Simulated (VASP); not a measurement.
# Ta5Si3N (P6_3/mcm) in VASP: further runs, part 2 of 2

VASP 6.6.1. The steps go on from the part before.

## Step 3: Single point, PBEsol (volume scaled by 0.88, then relaxed in part)

INCAR reads:

```
  PREC = Accurate
  ENCUT = 520
  EDIFF = 1E-7
  ISMEAR = 0
  SIGMA = 0.1
  LREAL = Auto
  LASPH = T
  NELM = 100
  ALGO = Normal
  ISIF = 2
  LWAVE = F
  LCHARG = F
  GGA = PS
  NBANDS = 87
```

KPOINTS reads:

```
regular mesh
0
Gamma
  6 6 8
```

POSCAR reads:

```
Ta5Si3N
1.0
    7.1382146983      0.0000000000      0.0000000000
   -3.5691073491      6.1818752664      0.0000000000
    0.0000000000      0.0000000000      5.0813819534
Ta Si N
10 6 2
Direct
    0.0000000000      0.7612110862      0.2500000000
    0.0000000000      0.2387889138      0.7500000000
    0.2387889138      0.2387889138      0.2500000000
    0.7612110862      0.7612110862      0.7500000000
    0.7612110862      0.0000000000      0.2500000000
    0.2387889138      0.0000000000      0.7500000000
    0.6666666667      0.3333333333      0.0000000000
    0.3333333333      0.6666666667      0.0000000000
    0.3333333333      0.6666666667      0.5000000000
    0.6666666667      0.3333333333      0.5000000000
    0.0000000000      0.4046996830      0.2500000000
    0.0000000000      0.5953003170      0.7500000000
    0.5953003170      0.5953003170      0.2500000000
    0.4046996830      0.4046996830      0.7500000000
    0.4046996830      0.0000000000      0.2500000000
    0.5953003170      0.0000000000      0.7500000000
    0.0000000000      0.0000000000      0.0000000000
    0.0000000000      0.0000000000      0.5000000000
```

Potentials or basis: VASP PAW PBE potentials, release 64 (Ta_pv, Si, N).

Launch:

```console
> cat potpaw_PBE.64/Ta_pv/POTCAR potpaw_PBE.64/Si/POTCAR potpaw_PBE.64/N/POTCAR > POTCAR
> mpirun -np 1 vasp_std > vasp.out
```

OUTCAR:

```text
PREC = Accurate
   ENCUT = 520
   EDIFF = 1E-7
   ISMEAR = 0
   LREAL = Auto
   LASPH = T
   NELM = 100
   ISIF = 2
   GGA = PS

 ion  position               nearest neighbor table
   1  0.000  0.761  0.250-  17 2.13  18 2.13  13 2.52  15 2.52  11 2.54  12 2.80  12 2.80   5 2.95
                             3 2.95   9 3.06   8 3.06  10 3.06   7 3.06   4 3.06   4 3.06   6 3.06
   2  0.000  0.239  0.750-  17 2.13  18 2.13  14 2.52  16 2.52  12 2.54  11 2.80  11 2.80   6 2.95
                             4 2.95  10 3.06   7 3.06   8 3.06   9 3.06   3 3.06   3 3.06   5 3.06
   3  0.239  0.239  0.250-  17 2.13  18 2.13  15 2.52  11 2.52  13 2.54  14 2.80  14 2.80   1 2.95
                             5 2.95   9 3.06   8 3.06  10 3.06   7 3.06   6 3.06   6 3.06   2 3.06
   4  0.761  0.761  0.750-  17 2.13  18 2.13  16 2.52  12 2.52  14 2.54  13 2.80  13 2.80   2 2.95
                             6 2.95  10 3.06   7 3.06   8 3.06   9 3.06   5 3.06   5 3.06   1 3.06
   5  0.761  0.000  0.250-  17 2.13  18 2.13  13 2.52  11 2.52  15 2.54  16 2.80  16 2.80   1 2.95
                             3 2.95  10 3.06   7 3.06   8 3.06   9 3.06   4 3.06   4 3.06   2 3.06
   6  0.239  0.000  0.750-  17 2.13  18 2.13  14 2.52  12 2.52  16 2.54  15 2.80  15 2.80   2 2.95
                             4 2.95   9 3.06   8 3.06  10 3.06   7 3.06   3 3.06   3 3.06   1 3.06
[... 2336 lines left out ...]

 [... further k-points ...]

 [bands above 84 left out]

------------------------ aborting loop because EDIFF is reached ----------------------------------------

  FORCE on cell =-STRESS in cart. coord.  units (eV):
  Direction    XX          YY          ZZ          XY          YZ          ZX
  --------------------------------------------------------------------------------------
  -------------------------------------------------------------------------------------
  Total       57.5014395     57.5014395     57.5316296      0.0000000     -0.0000000     -0.0000000
  in kB      410.8635500    410.8635500    411.0792667      0.0000000     -0.0000000     -0.0000000
  external PRESSURE =     410.9354556 kB  Pullay stress =       0.0000000 kB

 VOLUME and BASIS-vectors are now :
 -----------------------------------------------------------------------------
  energy-cutoff  :      520.00
  volume of cell :      224.23
      direct lattice vectors                 reciprocal lattice vectors
     7.138214698  0.000000000  0.000000000     0.140091051  0.080881606  0.000000000
    -3.569107349  6.181875266  0.000000000     0.000000000  0.161763212  0.000000000
     0.000000000  0.000000000  5.081381953     0.000000000  0.000000000  0.196796857

 POSITION                                       TOTAL-FORCE (eV/Angst)
 -----------------------------------------------------------------------------------
     -2.71684      4.70571      1.27035         0.022706     -0.039328      0.000000
     -0.85226      1.47616      3.81104        -0.022706      0.039328      0.000000
      0.85226      1.47616      1.27035         0.022706      0.039328      0.000000
      2.71684      4.70571      3.81104        -0.022706     -0.039328      0.000000
      5.43369      0.00000      1.27035        -0.045412      0.000000     -0.000000
      1.70453      0.00000      3.81104         0.045412      0.000000      0.000000
[... 10 lines left out ...]
      0.00000      0.00000      0.00000         0.000000      0.000000      0.000000
      0.00000      0.00000      2.54069         0.000000      0.000000      0.000000
 -----------------------------------------------------------------------------------
    total drift:                               -0.000000      0.000000     -0.000000

  FREE ENERGIE OF THE ION-ELECTRON SYSTEM (eV)
  ---------------------------------------------------
  free  energy   TOTEN  =      -187.7673982345 eV

  energy  without entropy=     -187.7384774286  energy(sigma->0) =     -187.75293783
```

Run time: 28 min. Hardware: 1 thread of Intel Xeon 6975P-C, shared host; peak memory 0.61 GiB.

What came out:

| Item | Value |
| --- | --- |
| Free energy | -187.7674 eV |
| Pressure | 41.1 GPa |
| Largest force | 0.045 eV/Å |
| Band gap on the k mesh | zero (band 72 reaches 11.24 eV, above the bottom of band 73 at 9.12 eV) |

Forces on the atoms (eV/Å):
```
Ta   0.023 -0.039  0.000
Ta  -0.023  0.039  0.000
Ta   0.023  0.039  0.000
Ta  -0.023 -0.039  0.000
Ta  -0.045  0.000  0.000
Ta   0.045  0.000  0.000
Ta   0.000  0.000  0.000
Ta   0.000  0.000  0.000
Ta   0.000  0.000  0.000
Ta   0.000  0.000  0.000
Si   0.001 -0.002  0.000
Si  -0.001  0.002  0.000
Si   0.001  0.002  0.000
Si  -0.001 -0.002  0.000
Si  -0.002  0.000  0.000
Si   0.002  0.000  0.000
N    0.000  0.000  0.000
N    0.000  0.000  0.000
```

Caveat: the PAW data sets were made with another functional, which shifts forces and pressure a little; spin-orbit coupling is left out, which moves the levels of the heavy elements.

## Step 4: Single point, PBEsol (volume scaled by 0.91, then relaxed in part)

INCAR reads:

```
ALGO = Normal
EDIFF = 1E-6
ENCUT = 520
GGA = PS
ISIF = 2
ISMEAR = 0
LASPH = True
LCHARG = False
LREAL = Auto
LWAVE = False
NBANDS = 87
NELM = 60
PREC = Accurate
SIGMA = 0.1
```

KPOINTS reads:

```
k-points
0
Gamma
  6 6 8
```

POSCAR reads:

```
Ta5Si3N
1.0
    7.2103978986      0.0000000000      0.0000000000
   -3.6051989493      6.2443877516      0.0000000000
    0.0000000000      0.0000000000      5.1499298164
Ta Si N
10 6 2
Direct
    0.0000000000      0.7621945863      0.2500000000
    0.0000000000      0.2378054137      0.7500000000
    0.2378054137      0.2378054137      0.2500000000
    0.7621945863      0.7621945863      0.7500000000
    0.7621945863      0.0000000000      0.2500000000
    0.2378054137      0.0000000000      0.7500000000
    0.6666666667      0.3333333333      0.0000000000
    0.3333333333      0.6666666667      0.0000000000
    0.3333333333      0.6666666667      0.5000000000
    0.6666666667      0.3333333333      0.5000000000
    0.0000000000      0.4049300641      0.2500000000
    0.0000000000      0.5950699359      0.7500000000
    0.5950699359      0.5950699359      0.2500000000
    0.4049300641      0.4049300641      0.7500000000
    0.4049300641      0.0000000000      0.2500000000
    0.5950699359      0.0000000000      0.7500000000
    0.0000000000      0.0000000000      0.0000000000
    0.0000000000      0.0000000000      0.5000000000
```

Launch:

```console
> cat potpaw_PBE.64/Ta_pv/POTCAR potpaw_PBE.64/Si/POTCAR potpaw_PBE.64/N/POTCAR > POTCAR
> mpirun -np 1 vasp_std > vasp.out
```

It took 28 min on 1 thread of Intel Xeon 6975P-C, shared host; peak memory 0.62 GiB.

The run converged. Its results:

```
Free energy            : -189.4180 eV
Pressure               : 28.4 GPa
Largest force          : 0.037 eV/Å
Band gap on the k mesh : zero (band 72 reaches 10.81 eV, above the bottom of band 73 at 8.79 eV)
```

Forces on the atoms (eV/Å):
```
Ta   0.019 -0.032  0.000
Ta  -0.019  0.032  0.000
Ta   0.019  0.032  0.000
Ta  -0.019 -0.032  0.000
Ta  -0.037  0.000  0.000
Ta   0.037  0.000  0.000
Ta   0.000  0.000  0.000
Ta   0.000  0.000  0.000
Ta   0.000  0.000  0.000
Ta   0.000  0.000  0.000
Si   0.000  0.000  0.000
Si   0.000  0.000  0.000
Si   0.000  0.000  0.000
Si   0.000  0.000  0.000
Si   0.000  0.000  0.000
Si   0.000  0.000  0.000
N    0.000  0.000  0.000
N    0.000  0.000  0.000
```

Levels at points of the mesh, in eV from the Fermi level:
```csv
k point,band 68,band 69,band 70,band 71,band 72,band 73,band 74,band 75,band 76,band 77
"(0.00, 0.00, 0.00)",-1.91,-0.93,-0.93,-0.27,1.24,1.24,1.32,1.44,1.44,1.69
"(0.50, 0.00, 0.00)",-1.75,-1.66,-0.93,-0.35,-0.34,0.12,0.31,0.60,1.03,1.18
"(0.00, 0.00, 0.50)",-0.87,-0.25,-0.25,-0.25,-0.25,0.12,0.12,0.95,0.95,0.95
"(0.50, 0.00, 0.50)",-1.60,-0.68,-0.68,-0.62,-0.62,-0.01,-0.01,0.36,0.36,0.99
```

Caveat: the PAW data sets were made with another functional, which shifts forces and pressure a little; spin-orbit coupling is left out, which moves the levels of the heavy elements.

## Step 5: Summary

| cell | gap on the mesh (eV) | pressure (GPa) | largest force (eV/Å) |
| --- | --- | --- | --- |
| a = 7.349, b = 7.349, c = 5.284 Å, angles 90.0, 90.0, 120.0°, 18 atoms | none | 8.3 | 0.03 |
| a = 7.138, b = 7.138, c = 5.081 Å, angles 90.0, 90.0, 120.0°, 18 atoms | none | 41.1 | 0.05 |
| a = 7.210, b = 7.210, c = 5.150 Å, angles 90.0, 90.0, 120.0°, 18 atoms | none | 28.4 | 0.04 |

Alike in all rows: task single point; level PBEsol; potentials or basis VASP PAW PBE potentials, release 64 (Ta_pv, Si, N); no spin polarisation; k mesh 6 × 6 × 8; cutoff (eV) 520; smearing gaussian 0.1 eV.

Caveats: the PAW data sets were made with another functional, which shifts forces and pressure a little; spin-orbit coupling is left out, which moves the levels of the heavy elements.

Total energies depend on the potentials used, so only differences within one code and one set of settings carry meaning.
